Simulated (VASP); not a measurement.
# MgScAlO4 (R3m) in VASP: a series of runs

Runs on MgScAlO4. Level: PBEsol. Tasks: single point.

Program: VASP 6.6.1. These are calculated values, not measurements. Logs are shortened: lines on timing, memory, paths and dates and some standing lists are left out, and cuts for length are marked.

### 1 The cell of the first run

The structure is trigonal, space group R3m (No. 160). Conventional cell: a = 3.240 Å, b = 3.240 Å, c = 24.827 Å, α = 90.00°, β = 90.00°, γ = 120.00°. Mg (site symmetry 3m) has 5 O at 1.95 to 2.40 Å within 2.6 Å. Sc (site symmetry 3m) has 7 O at 2.13 to 2.88 Å within 2.9 Å. Al (site symmetry 3m) has 5 O at 1.85 to 1.87 Å within 2.5 Å. Within 2.5 Å of O (site symmetry 3m) lie 3 Al at 1.87 Å and 1 Mg at 2.40 Å. Within 2.5 Å of O (site symmetry 3m) lie 1 Al at 1.87 Å and 3 Mg at 1.95 Å. O (site symmetry 3m) has 1 Mg at 1.98 Å and 3 Sc at 2.13 Å within 2.6 Å. Within 2.5 Å of O (site symmetry 3m) lie 1 Al at 1.85 Å and 3 Sc at 2.13 Å.

### 2 Single point, PBEsol

Contents of INCAR:

```
  PREC = Accurate
  ENCUT = 520
  EDIFF = 1E-6
  ISMEAR = 0
  SIGMA = 0.02
  LREAL = False
  LASPH = True
  NELM = 60
  ALGO = Normal
  ISIF = 2
  LWAVE = False
  LCHARG = False
  GGA = PS
  NBANDS = 29
```

Contents of KPOINTS:

```
regular mesh
0
Gamma
  12 12 12
```

Contents of POSCAR:

```
MgScAlO4
1.0
    1.6197771681      0.9351787840      8.2756847137
   -1.6197771681      0.9351787840      8.2756847137
    0.0000000000     -1.8703575681      8.2756847136
Mg Sc Al O
1 1 1 4
Direct
    0.7826148532      0.7826148532      0.7826148532
    0.9953321972      0.9953321972      0.9953321972
    0.2133731209      0.2133731209      0.2133731209
    0.8794162699      0.8794162699      0.8794162699
    0.1381046688      0.1381046688      0.1381046688
    0.7028582324      0.7028582324      0.7028582324
    0.2879973176      0.2879973176      0.2879973176
```

Potentials or basis: VASP PAW PBE potentials, release 64 (Mg, Sc_sv, Al, O).

Launch:

```console
cat potpaw_PBE.64/Mg/POTCAR potpaw_PBE.64/Sc_sv/POTCAR potpaw_PBE.64/Al/POTCAR potpaw_PBE.64/O/POTCAR > POTCAR
mpirun -np 1 vasp_std > vasp.out
```

OUTCAR:

```text
PREC = Accurate
   ENCUT = 520
   EDIFF = 1E-6
   ISMEAR = 0
   LREAL = False
   LASPH = True
   NELM = 60
   ISIF = 2
   GGA = PS

 ion  position               nearest neighbor table
   1  0.783  0.783  0.783-   5 1.95   5 1.95   5 1.95   6 1.98   4 2.40   3 3.06   3 3.06   3 3.06
                             2 3.53   2 3.53   2 3.53
   2  0.995  0.995  0.995-   7 2.13   7 2.13   7 2.13   6 2.13   6 2.13   6 2.13   1 3.53   1 3.53
                             1 3.53
   3  0.213  0.213  0.213-   7 1.85   5 1.87   4 1.87   4 1.87   4 1.87   1 3.06   1 3.06   1 3.06

   4  0.879  0.879  0.879-   3 1.87   3 1.87   3 1.87   1 2.40
   5  0.138  0.138  0.138-   3 1.87   1 1.95   1 1.95   1 1.95
   6  0.703  0.703  0.703-   1 1.98   2 2.13   2 2.13   2 2.13
   7  0.288  0.288  0.288-   3 1.85   2 2.13   2 2.13   2 2.13

  LATTYP: Found a trigonal (rhomboedric) cell.
 ALAT       =     8.4844089313
 COS(alpha) =     0.9271050644

  Lattice vectors:

 A1 = (   1.6197771681,   0.9351787840,   8.2756847137)
 A2 = (  -1.6197771681,   0.9351787840,   8.2756847137)
 A3 = (   0.0000000000,  -1.8703575681,   8.2756847136)

Analysis of symmetry for initial positions (statically):
=====================================================================
 Subroutine PRICEL returns:
 Original cell was already a primitive cell.

 Routine SETGRP: Setting up the symmetry group for a
 trigonal (rhombohedral) supercell.

 Subroutine GETGRP returns: Found  6 space group operations
 (whereof  6 operations were pure point group operations)
 out of a pool of 12 trial point group operations.

The static configuration has the point symmetry C_3v.

Analysis of symmetry for dynamics (positions and initial velocities):
=====================================================================
 Subroutine PRICEL returns:
 Original cell was already a primitive cell.

 Routine SETGRP: Setting up the symmetry group for a
 trigonal (rhombohedral) supercell.

 Subroutine GETGRP returns: Found  6 space group operations
 (whereof  6 operations were pure point group operations)
 out of a pool of 12 trial point group operations.

The dynamic configuration has the point symmetry C_3v.

 Subroutine INISYM returns: Found  6 space group operations
 (whereof  6 operations are pure point group operations),
 and found     1 'primitive' translations

----------------------------------------------------------------------------------------

                                     Primitive cell

  volume of cell :      75.2151

  direct lattice vectors                    reciprocal lattice vectors
     1.619777168  0.935178784  8.275684714     0.308684435  0.178219042  0.040278641
    -1.619777168  0.935178784  8.275684714    -0.308684435  0.178219042  0.040278641
     0.000000000 -1.870357568  8.275684714     0.000000000 -0.356438083  0.040278641

  length of vectors
     8.484408931  8.484408931  8.484408931     0.358706671  0.358706671  0.358706671

  position of ions in fractional coordinates (direct lattice)
     0.782614853  0.782614853  0.782614853
     0.995332197  0.995332197  0.995332197
     0.213373121  0.213373121  0.213373121
     0.879416270  0.879416270  0.879416270
     0.138104669  0.138104669  0.138104669
     0.702858232  0.702858232  0.702858232
     0.287997318  0.287997318  0.287997318

  ion indices of the primitive-cell ions
   primitive index   ion index
                 1           1
                 2           2
                 3           3
                 4           4
                 5           5
                 6           6
                 7           7

----------------------------------------------------------------------------------------

 KPOINTS: regular mesh

Automatic generation of k-mesh.
 Grid dimensions read from file:
 generate k-points for:   12   12   12

 Generating k-lattice:

  Cartesian coordinates                     Fractional coordinates (reciprocal lattice)
     0.025723703  0.014851587  0.003356553     0.083333333  0.000000000 -0.000000000
    -0.025723703  0.014851587  0.003356553     0.000000000  0.083333333 -0.000000000
     0.000000000 -0.029703174  0.003356553     0.000000000  0.000000000  0.083333333

  Length of vectors
     0.029892223  0.029892223  0.029892223

  Shift w.r.t. Gamma in fractional coordinates (k-lattice)
     0.000000000  0.000000000  0.000000000

 Subroutine IBZKPT returns following result:
 ===========================================

 Found    189 irreducible k-points:

 Following reciprocal coordinates:
            Coordinates               Weight
  0.000000  0.000000  0.000000      1.000000
  0.083333  0.000000  0.000000      6.000000
  0.166667  0.000000  0.000000      6.000000
  0.250000  0.000000  0.000000      6.000000
  0.333333  0.000000  0.000000      6.000000
  0.416667  0.000000  0.000000      6.000000
[... 16 lines left out ...]
  0.500000  0.166667  0.000000     12.000000
 -0.416667  0.166667  0.000000     12.000000
 [... further k-points ...]
   k-points           NKPTS =    189   k-points in BZ     NKDIM =    189   number of bands    NBANDS=     29
   number of dos      NEDOS =    301   number of ions     NIONS =      7
   total plane-waves  NPLWV = 262144
   dimension x,y,z NGX =    64 NGY =   64 NGZ =   64
   dimension x,y,z NGXF=   128 NGYF=  128 NGZF=  128
   ions per type =               1   1   1   4
   NGX,Y,Z   is equivalent  to a cutoff of  12.54, 12.54, 12.54 a.u.
   NGXF,Y,Z  is equivalent  to a cutoff of  25.08, 25.08, 25.08 a.u.
 SYSTEM =  unknown system
   PREC   = accura    normal or accurate (medium, high low for compatibility)
   ISTART =      0    job   : 0-new  1-cont  2-samecut
   ICHARG =      2    charge: 1-file 2-atom 10-const
   ISPIN  =      1    spin polarized calculation?
   LNONCOLLINEAR =      F non collinear calculations
   LSORBIT =      F    spin-orbit coupling
   LASPH  =      T    aspherical Exc in radial PAW
   ENCUT  =  520.0 eV  38.22 Ry    6.18 a.u.  15.78 15.78 15.78*2*pi/ulx,y,z
   NELM   =     60;   NELMIN=  2; NELMDL= -5     # of ELM steps
   EDIFF  = 0.1E-05   stopping-criterion for ELM
   LREAL  =      F    real-space projection
   EDIFFG = 0.1E-04   stopping-criterion for IOM
   NSW    =      0    number of steps for IOM
   IBRION =     -1    ionic relax: 0-MD 1-quasi-New 2-CG
   NFREE  =      0    steps in history (QN), initial steepest desc. (CG)
   ISIF   =      2    stress and relaxation
   ISYM   =      2    0-nonsym 1-usesym 2-fastsym
   POTIM  = 0.5000    time-step for ionic-motion
   TEBEG  =    0.0;   TEEND  =   0.0 temperature during run
   PSTRESS=    0.0 pullay stress
   NELECT =      40.0000    total number of electrons
   NUPDOWN=      -1.0000    fix difference up-down
   EMIN   =  10.00;   EMAX   =-10.00  energy-range for DOS
   EFERMI =   0.00;   METHOD = LEGACY
   ISMEAR =     0;   SIGMA  =   0.02  broadening in eV -4-tet -1-fermi 0-gaus
   EFERMI_NEDOS =   21; number of points for ismear=-14 and -15
   IALGO  =     38    algorithm
   IMIX   =      4    mixing-type and parameters
     AMIX     =   0.40;   BMIX     =  1.00
     AMIX_MAG =   1.60;   BMIX_MAG =  1.00
  volume/ion in A,a.u.               =      10.75        72.51
  Fermi-wavevector in a.u.,A,eV,Ry     =   1.326355  2.506448 23.935610  1.759218
  Thomas-Fermi vector in A             =   2.455748
   LORBIT       =      0    0 simple, 1 ext, 2 COOP (PROOUT), +10 PAW based schemes
   GGA     = PS    functional components
   LHFCALC =     F    Hartree Fock is set to
   AEXX    =    0.0000 exact exchange contribution
   IVDW    =     0    specifies the selected vdW correction
   LEPSILON=     F    determine dielectric tensor
   LRPA    =     F    only Hartree local field effects (RPA)
 non-spin polarized calculation
 Gauss-broadening in eV      SIGMA  =   0.02
  energy-cutoff  :      520.00
  volume of cell :       75.22
 maximum number of plane-waves:      2060
   NGX = 31   NGY = 31   NGZ = 31

 number of electron      40.0000001 magnetization

 Free energy of the ion-electron system (eV)
  ---------------------------------------------------
  ext. energy  EPLUGINS =         0.00000000
  ---------------------------------------------------
  free energy    TOTEN  =       -55.36973339 eV

  energy without entropy =      -55.36973339  energy(sigma->0) =      -55.36973339

 E-fermi :   3.3351     XC(G=0): -10.9849

 val. band max:        3.1492496148   @ k =  -0.1667   0.4167   0.0833
 cond. band min:       7.4089424171   @ k =   0.0000   0.0000   0.0000
 fundamental gap:      4.2596928023
 Fermi energy:         3.3350562281

 k-point     1 :       0.0000    0.0000    0.0000
  band No.  band energies     occupation
      1     -43.7539      2.00000
      2     -22.6610      2.00000
      3     -22.2757      2.00000
      4     -22.2757      2.00000
      5     -15.0263      2.00000
      6     -13.3998      2.00000
[... 21 lines left out ...]
     28      11.9252      0.00000
     29      12.9351      0.00000

 k-point     2 :       0.0833    0.0000    0.0000
  band No.  band energies     occupation
      1     -43.7500      2.00000
      2     -22.6506      2.00000
      3     -22.3183      2.00000
      4     -22.2826      2.00000
      5     -14.9740      2.00000
      6     -13.3474      2.00000
[... 21 lines left out ...]
     28      12.0716      0.00000
     29      13.2407      0.00000

 k-point     3 :       0.1667    0.0000    0.0000
  band No.  band energies     occupation
      1     -43.7393      2.00000
      2     -22.6227      2.00000
      3     -22.4314      2.00000
      4     -22.3014      2.00000
      5     -14.8266      2.00000
      6     -13.2156      2.00000
[... 21 lines left out ...]
     28      12.4774      0.00000
     29      13.8259      0.00000

 k-point     4 :       0.2500    0.0000    0.0000
  band No.  band energies     occupation
      1     -43.7247      2.00000
      2     -22.6059      2.00000
      3     -22.5582      2.00000
      4     -22.3269      2.00000
      5     -14.6102      2.00000
      6     -13.0710      2.00000
[... 21 lines left out ...]
     28      12.9558      0.00000
     29      13.8781      0.00000

 k-point     5 :       0.3333    0.0000    0.0000
  band No.  band energies     occupation
      1     -43.7100      2.00000
      2     -22.7321      2.00000
      3     -22.5354      2.00000
      4     -22.3522      2.00000
      5     -14.3674      2.00000
      6     -12.9752      2.00000
[... 21 lines left out ...]
     28      13.2115      0.00000
     29      13.7947      0.00000
[... 510 lines left out ...]
     28      13.1444      0.00000
     29      14.0740      0.00000

 k-point    22 :       0.4167    0.1667    0.0000
  band No.  band energies     occupation
      1     -43.7047      2.00000
      2     -22.7213      2.00000
      3     -22.5318      2.00000
      4     -22.4178      2.00000
      5     -14.2713      2.00000
      6     -12.9279      2.00000
[... 21 lines left out ...]
     28      13.4817      0.00000
     29      13.9607      0.00000

 k-point    23 :       0.5000    0.1667    0.0000
  band No.  band energies     occupation
      1     -43.6953      2.00000
      2     -22.7886      2.00000
      3     -22.5047      2.00000
      4     -22.4578      2.00000
      5     -14.0841      2.00000
      6     -12.9096      2.00000
[... 21 lines left out ...]
     28      13.5586      0.00000
     29      13.9399      0.00000

 k-point    24 :      -0.4167    0.1667    0.0000
  band No.  band energies     occupation
      1     -43.6919      2.00000
      2     -22.8127      2.00000
      3     -22.4887      2.00000
      4     -22.4787      2.00000
      5     -14.0068      2.00000
      6     -12.9464      2.00000
[... 21 lines left out ...]
     28      13.4639      0.00000
     29      14.0601      0.00000

 [... further k-points ...]

------------------------ aborting loop because EDIFF is reached ----------------------------------------

  FORCE on cell =-STRESS in cart. coord.  units (eV):
  Direction    XX          YY          ZZ          XY          YZ          ZX
  --------------------------------------------------------------------------------------
  -------------------------------------------------------------------------------------
  Total        0.1917211      0.1917211      0.1379729      0.0000000      0.0000000      0.0000000
  in kB        4.0839033      4.0839033      2.9389971      0.0000000      0.0000000      0.0000000
  external PRESSURE =       3.7022679 kB  Pullay stress =       0.0000000 kB

 VOLUME and BASIS-vectors are now :
 -----------------------------------------------------------------------------
  energy-cutoff  :      520.00
  volume of cell :       75.22
      direct lattice vectors                 reciprocal lattice vectors
     1.619777168  0.935178784  8.275684714     0.308684435  0.178219042  0.040278641
    -1.619777168  0.935178784  8.275684714    -0.308684435  0.178219042  0.040278641
     0.000000000 -1.870357568  8.275684714     0.000000000 -0.356438083  0.040278641

 POSITION                                       TOTAL-FORCE (eV/Angst)
 -----------------------------------------------------------------------------------
      0.00000     -0.00000     19.43002         0.000000      0.000000     -0.005301
      0.00000     -0.00000     24.71117         0.000000     -0.000000      0.007831
      0.00000     -0.00000      5.29743         0.000000     -0.000000      0.003920
      0.00000     -0.00000     21.83332         0.000000      0.000000     -0.008680
      0.00000     -0.00000      3.42873         0.000000      0.000000     -0.020128
      0.00000     -0.00000     17.44990         0.000000     -0.000000      0.083087
      0.00000     -0.00000      7.15012         0.000000      0.000000     -0.060729
 -----------------------------------------------------------------------------------
    total drift:                               -0.000000     -0.000000      0.001288

  FREE ENERGIE OF THE ION-ELECTRON SYSTEM (eV)
  ---------------------------------------------------
  free  energy   TOTEN  =       -55.3697333884 eV

  energy  without entropy=      -55.3697333884  energy(sigma->0) =      -55.36973339
```

Run time: 38 min. Hardware: 1 thread of Intel Xeon Platinum 8488C (Sapphire Rapids), shared host; peak memory 0.83 GiB.

Results:

```
Free energy            : -55.3697 eV
Pressure               : 0.4 GPa
Largest force          : 0.083 eV/Å
Band gap on the k mesh : 4.26 eV (least direct gap 4.30 eV)
```

Forces in eV/Å, atoms in the order of the input:
```
Mg   0.000  0.000 -0.005
Sc   0.000  0.000  0.008
Al   0.000  0.000  0.004
O    0.000  0.000 -0.009
O    0.000  0.000 -0.020
O    0.000  0.000  0.083
O    0.000  0.000 -0.061
```

Stress tensor (GPa, compression positive):
```
0.41 0.00 0.00
0.00 0.41 0.00
0.00 0.00 0.29
```

Levels at points of the mesh, in eV from the valence-band top:
| k point | band 17 | band 18 | band 19 | band 20 | band 21 | band 22 | band 23 | band 24 |
| --- | --- | --- | --- | --- | --- | --- | --- | --- |
| (0.00, 0.00, 0.00) | -0.94 | -0.24 | -0.24 | -0.04 | 4.26 | 4.96 | 4.96 | 5.60 |
| (0.50, 0.00, 0.00) | -1.29 | -1.10 | -0.73 | -0.28 | 4.55 | 5.65 | 6.10 | 6.95 |
| (0.50, 0.50, 0.00) | -1.00 | -0.96 | -0.92 | -0.50 | 4.55 | 5.70 | 6.10 | 6.91 |
| (0.50, 0.50, 0.50) | -0.93 | -0.66 | -0.25 | -0.25 | 4.79 | 4.96 | 4.96 | 5.60 |

Caveat: the PAW data sets were made with another functional, which shifts forces and pressure a little.

### 3 Single point, PBEsol

Contents of INCAR:

```
SYSTEM = MgScAlO4
PREC     = Accurate       ! precision mode
ENCUT    = 520            ! plane-wave cutoff, eV
EDIFF    = 1E-6           ! SCF threshold, eV
ISMEAR   = 0              ! smearing method
SIGMA    = 0.02           ! smearing width, eV
LREAL    = .FALSE.        ! projectors in reciprocal space
LASPH    = .TRUE.         ! aspherical terms in the spheres
NELM     = 60             ! most SCF steps
ALGO     = Normal         ! electronic algorithm
ISIF     = 2              ! what is computed and relaxed
LWAVE    = .FALSE.        ! write WAVECAR
LCHARG   = .FALSE.        ! write CHGCAR
GGA      = PS             ! functional
NBANDS   = 29             ! bands
```

Contents of KPOINTS:

```
regular mesh
0
G
  12 12 12
  0 0 0
```

Changes to POSCAR since step 2:

```diff
@@ -2,5 +2,5 @@
 1.0
-    1.6197771681      0.9351787840      8.2756847137
-   -1.6197771681      0.9351787840      8.2756847137
-    0.0000000000     -1.8703575681      8.2756847136
+    1.6197771681      0.9351787839      8.2756847137
+   -1.6197771681      0.9351787839      8.2756847137
+    0.0000000000     -1.8703575682      8.2756847136
 Mg Sc Al O
```

Potentials or basis: VASP PAW PBE potentials, release 64 (Mg, Sc_sv, Al, O).

Launch:

```console
cat potpaw_PBE.64/Mg/POTCAR potpaw_PBE.64/Sc_sv/POTCAR potpaw_PBE.64/Al/POTCAR potpaw_PBE.64/O/POTCAR > POTCAR
mpirun -np 1 vasp_std > vasp.out
```

It took 43 min on 1 thread of Intel Xeon Platinum 8488C (Sapphire Rapids), shared host; peak memory 0.83 GiB.

The run converged. Its results:

```yaml
Free_energy: -55.3697 eV
Pressure: 0.4 GPa
Largest_force: 0.083 eV/Å
Band_gap_on_the_k_mesh: 4.26 eV (least direct gap 4.30 eV)
```

Forces on the atoms (eV/Å):
```
Mg   0.000  0.000 -0.005
Sc   0.000  0.000  0.008
Al   0.000  0.000  0.004
O    0.000  0.000 -0.009
O    0.000  0.000 -0.020
O    0.000  0.000  0.083
O    0.000  0.000 -0.061
```

Stress tensor (GPa, compression positive):
```
0.41 0.00 0.00
0.00 0.41 0.00
0.00 0.00 0.29
```

Levels at points of the mesh, in eV from the valence-band top:
| k point | band 16 | band 17 | band 18 | band 19 | band 20 | band 21 | band 22 | band 23 | band 24 | band 25 |
| --- | --- | --- | --- | --- | --- | --- | --- | --- | --- | --- |
| (0.00, 0.00, 0.00) | -0.94 | -0.94 | -0.24 | -0.24 | -0.04 | 4.26 | 4.96 | 4.96 | 5.60 | 7.04 |
| (0.50, 0.00, 0.00) | -1.57 | -1.29 | -1.10 | -0.73 | -0.28 | 4.55 | 5.65 | 6.10 | 6.95 | 7.60 |
| (0.50, 0.50, 0.00) | -1.51 | -1.00 | -0.96 | -0.92 | -0.50 | 4.55 | 5.70 | 6.10 | 6.91 | 7.62 |
| (0.50, 0.50, 0.50) | -0.93 | -0.93 | -0.66 | -0.25 | -0.25 | 4.79 | 4.96 | 4.96 | 5.60 | 6.19 |

Caveat: the PAW data sets were made with another functional, which shifts forces and pressure a little. A k mesh can miss the band edges.
